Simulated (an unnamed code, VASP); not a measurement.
# Cross-check of TaC between VASP and the unnamed code, part 2 of 2

Aim: how closely do two programs agree when they are given the same cell, functional and k mesh? The cell is taken from a series of runs on this material, whose earlier steps may have relaxed, scaled, displaced or heated it; both programs get it as it stands.

VASP 6.6.1 and the unnamed code.

So far: The structure; VASP: zone-centre phonons, PBEsol.

### Step 3. The unnamed code: zone-centre phonons, PBEsol

Level of this step: the unnamed code beside VASP: Kohn-Sham DFT, plane waves, PBEsol (unnamed code).

The unnamed code runs on its PAW soft_1 files.

The same cell, functional, mesh and smearing now go to the unnamed code, which takes its cutoff from its data sets.

input.yaml reads:

```yaml
crystal:
  lattice:
    - [-0.1005684464, 2.2079834215, 2.2079834215]
    - [2.2079834215, -0.1005684464, 2.2079834215]
    - [2.2079834215, 2.2079834215, -0.1005684464]
  atoms:
    - { symbol: C, position: [0.5, 0.5, 0.5] }
    - { symbol: Ta, position: [0.0, 0.0, 0.0] }
kpoints:
  mp_grid: { grid: [16, 16, 16] }
hamiltonian:
  xc: pbesol
  pseudopotentials: { kind: paw, paw: { folder: soft_1 }, xc_functional: pbe }
scf:
  occupations: { method: methfessel_paxton, width: 0.2 }
output:
  eigenvalues: true
phonons:
  method: dfpt
```

On the command line:

```console
dft run input.yaml --threads 4 --pin off --max-ram 10240MiB --backend cpu --events-out ev --progress --plain --runs-dir out
```

Numbers of over 12 decimals in the logs are rounded to 6 here.

The program printed:

```text
Engine: dft, aarch64-unknown-linux-gnu
Pseudopotentials: kind: paw
Pseudopotential: C, paw, valence charge 4, recommended cutoff 420 eV (normal), soft_1/C.paw
Pseudopotential: Ta, paw, valence charge 13, recommended cutoff 420 eV (normal), soft_1/Ta.paw
Functional definition: PBEsol
  exchange = pbesol_x
  correlation = pbesol_c
Crystal: 2 atoms, lattice volume = 22.999 Å³
Basis set: ecut = 420 eV, 471 PW (Γ), exchange–correlation on 48×48×48 points (8 copies of the dense FFT grid, shifted against one another)
Bands: 13, of which v1, the nominal top of the filled ones, is band 9 counted from 1 (8 counted from 0)
Symmetry: 12 space group operations
k-points: 1098 of 4096 (irreducible under 2 space group operations, time reversal used)
Non-local potential: C, projectors of the file, l = 0: 2, l = 1: 2, l = 2: 1
Non-local potential: Ta, projectors of the file, l = 0: 3, l = 1: 2, l = 2: 2, l = 3: 1
PAW form: soft (Blöchl's): semilocal exchange-correlation on the pseudo side does not see the compensation charge
PAW frozen core: C, regenerated for the run's functional, and the local potential with it (the file was generated under x = pbe(κ = 0.804, μ = 0.219515), c = pbe(β = 0.066725))
PAW frozen core: Ta, regenerated for the run's functional, and the local potential with it (the file was generated under x = pbe(κ = 0.804, μ = 0.219515), c = pbe(β = 0.066725))
PAW one-centre angular grid: C, 110 points (default); XC on 64 Gauss nodes
PAW one-centre angular grid: Ta, 590 points (default); XC on 64 Gauss nodes
Initial density: superposition of atomic densities (chi_scale 0.1, normalization cell, long waves kept (reshape's long-wave potential 0.00 eV rms))
Initial wavefunctions: pseudopotential atomic-orbital guess
Functional: x = pbesol(κ = 0.804, μ = 0.123457), c = pbesol(β = 0.046)
SCF iter   1: F=—  HF=-10056.126640 eV  |F-HF|=—  |Δ(HF+E_count)|=         —  Δρ=9.70e-2  dr2=3.18e0  ethr=3.10e-3  ⟨swp⟩=5.0  Hψ=153801  notcnv=0
automatic band count: the SCF goes on with 17 bands, as 13 were too few: they end inside the smearing window of the response
preconditioner: auto → none  [metal: Δε(μ)=0.022 eV  Ē_g=14.697 eV  σ=0.200 eV  W_gap=0.09  n_scr=8 (ndim 8)  ℏωp=23.2 eV  f_vac=0.000  D(μ)=0.62/eV (n_scr^D=0)  sad-step TF]
SCF iter   2: F=—  HF=-10055.796088 eV  |F-HF|=—  |Δ(HF+E_count)|=   3.31e-1  S|Δr|=    0.00e0  Δρ=7.37e-2  dr2=1.85e0  ethr=3.10e-3  ⟨swp⟩=1.0  Hψ=27501  notcnv=0  defer=38
SCF iter   3: F=—  HF=-10055.361306 eV  |F-HF|=—  |Δ(HF+E_count)|=   4.35e-1  S|Δr|=    0.00e0  Δρ=1.98e-2  dr2=1.29e-1  ethr=3.10e-3  ⟨swp⟩=2.1  Hψ=25616  notcnv=0  defer=38
SCF iter   4: F=—  HF=-10055.329181 eV  |F-HF|=—  |Δ(HF+E_count)|=   3.21e-2  S|Δr|=    0.00e0  Δρ=7.33e-4  dr2=8.57e-5  ethr=7.59e-4  ⟨swp⟩=1.1  Hψ=26568  notcnv=0  defer=2780
SCF iter   5: F=—  HF=-10055.329190 eV  |F-HF|=—  |Δ(HF+E_count)|=   8.42e-6  S|Δr|=    0.00e0  Δρ=9.12e-5  dr2=8.92e-7  ethr=5.04e-7  ⟨swp⟩=2.1  Hψ=21673  notcnv=0  defer=2885
SCF iter   6: F=—  HF=-10055.329190 eV  |F-HF|=—  |Δ(HF+E_count)|=   3.32e-7  S|Δr|=    0.00e0  Δρ=1.78e-5  dr2=2.38e-8  ethr=5.25e-9  ⟨swp⟩=2.0  Hψ=24798  notcnv=0  defer=3081
SCF iter   7: F=—  HF=-10055.329190 eV  |F-HF|=—  |Δ(HF+E_count)|=   5.40e-9  S|Δr|=    0.00e0  Δρ=3.22e-6  dr2=1.37e-9  ethr=1.40e-10  ⟨swp⟩=2.8  Hψ=25200  notcnv=0  defer=3081
SCF iter   8: F=-10055.329190 eV  HF=-10055.329190 eV  |F-HF|=0.00e0  |Δ(HF+E_count)|=  5.64e-11  S|Δr|=    0.00e0  Δρ=2.75e-7  dr2=8.23e-12  ethr=1.00e-12  ⟨swp⟩=10.0  Hψ=98554  notcnv=0
SCF 1 converged in 8 iterations: F = -10055.329190 eV  dr2 = 8.23e-12
  greatest PAW one-centre occupation: 0.999 electrons in one spin orbital (limit 2), on the Ta atom at site 1 (counted from 0), in its partial waves of l = 0
DFPT response loops at Γ: preconditioner auto → Kerker (q_TF=auto, 2.594 Å⁻¹) (partly filled bands, converged f_vac=0.000); β = 1.00, the filter's whole step (`scf.mixing.beta` (0.50) is not read by the response loops under this deck's `scf.mixing.preconditioner`; to damp them name `kerker` or `kerker_dos`, under which they read `scf.mixing.beta`, and type it under 1.00, their step now; both keys bind the ground state too); Broyden in place of MSR1
SCF converged after 8 iterations
Stability not checked: this state was not tested for a lower state beside it, because cold or Methfessel-Paxton smearing, or corrected tetrahedra, fill the levels in a way that the test cannot read (fill_not_monotonic; see scf.lower_state_search)
Free energy (F): -10055.329190 eV
Harris-Foulkes:  -10055.329190 eV  (|F-HF|=0.00e0)
Internal energy: -10055.329886 eV  (E = F + TS)
E sigma→0 (E₀):  -10055.329364 eV
Entropy (-TS):   0.000696 eV (0.348 meV/atom)
Fermi energy:    18.905466 eV
--- Per-component energies (eV) ---
  E_band       = -81.531196
  E_kinetic    = 476.793360
  E_local      = -572.386199  (includes V_loc(G=0)·N_el)
  E_nonlocal   = 14.676329
  E_hartree    = 201.695526
  E_xc         = -365.691092
  E_vxc        = -291.545001  (∫ρ·V_xc dr)
  E_paw        = -8277.109954  (= ΣΔE_a)
  E_vpaw       = -112.460830  (= ΣTr[D̂ρ^β])
  E_aug_tail   = 0.000128  (compensation charges beyond the density's cutoff)
  E_ewald      = -1533.542796
  E_core_change = 0.234813  (= ΣΔE_core)
  E_smearing   = 0.000696  (= −TS)
  E_closure    = 0.000000  (closes the sum)
  Σ components = -10055.329190   (vs F -10055.329190, Δ=0.00e0)
--- Band table (eV; the first three rows and the last of 1098) ---
  k-point 0: bands = [... 5 lower, 17.2794, 17.2794, 18.2605, 18.3402, 18.3402, 18.8141, 19.5972, 19.5972, ... 4 higher]
  k-point 1: bands = [... 5 lower, 16.8132, 17.0504, 17.8064, 18.0365, 18.4279, 18.8041, 20.3300, 20.4352, ... 4 higher]
  k-point 2: bands = [... 5 lower, 15.8692, 16.3146, 16.9547, 18.1023, 18.6017, 19.2335, 21.5896, 21.6764, ... 4 higher]
  k-point 1097: bands = [... 5 lower, 10.5546, 13.2622, 13.2622, 21.8517, 21.8517, 22.7020, 23.7266, 28.8221, ... 4 higher]
--- Phonons (Γ-DFPT): 2 representative perturbations + reference, on 1098 of 4096 k-points (Σ response iterations 6) ---
  k mesh reduced under 2 symmetry operations, with k and −k counted as one. Each operation leaves every solved perturbation unchanged. A smaller set is not used because it would not reduce the number of displacements times k-points to solve
  ASR residual: 1.257e-4 → 0.000e0 eV/Å²; symmetrization residual: 6.146e-7 eV/Å²
  ASR residual per site (eV/Å²): 1.26e-4 1.11e-4
  Γ frequencies (cm⁻¹): 0.00 0.00 0.00 496.95 496.95 519.39
  non-analytic LO–TO correction: not included (Born effective charges unavailable; polar crystals: no LO–TO splitting at Γ)
```

The job ended after 27 s (4 threads of Arm Neoverse V1, shared host; peak memory 1.2 GiB).

In the SCF lines HF is the Harris–Foulkes energy and dr2 the Hartree energy of the density residual, in eV; the loop may stop once dr2 is under the threshold and the program's other checks hold. Hψ counts applications of the Hamiltonian.

### Step 4. Side by side

Known differences besides the potentials themselves: the data sets hold 17 valence electrons in the unnamed code (on its PAW soft_1 files) and 15 in VASP; the cutoff is 420 eV in the unnamed code and 600 eV in VASP; the unnamed code makes its cores anew for this functional, VASP keeps those of its PBE data sets. Total energies have different zeros and are not compared.

Both answers:

```tsv
quantity	unnamed code	VASP	difference
optical mode 1 to 2 (cm⁻¹)	496.9	497.6	-0.13 %
optical mode 3 (cm⁻¹)	519.4	519.7	-0.06 %
```

Modes are paired by rising frequency, not by their patterns, so a pair may set unlike modes beside each other; they are those without the splitting of longitudinal modes.

### Step 5. Outcome

| Item | Value |
| --- | --- |
| r.m.s. difference of the optical zone-centre modes, each program's sorted by frequency (zone-centre phonons, PBEsol) | 0.57 cm⁻¹ |

In words: The r.m.s. difference of the optical zone-centre modes, each program's sorted by frequency is 0.57 cm⁻¹ (zone-centre phonons, PBEsol). The data sets hold unlike numbers of valence electrons (17 in the unnamed code and 15 in VASP), so part of the differences may come from the potentials. How closely two codes agree says nothing of how well the functional describes the real material.

[Lines on the potential files, build, host, timing and source positions are cut from VASP's logs without a mark.]

[Logs are printed without paths, hosts, clocks, repeated set-up lines and the standing remarks that a program may print on its own settings, such as how far it seeks lower states.]

[Hosts, paths, dates, database ids (printed as entryN), source tags and the programs' standing remarks are cut or masked in the printed files.]

[VASP runs that did not converge can be left out without a line of their own.]
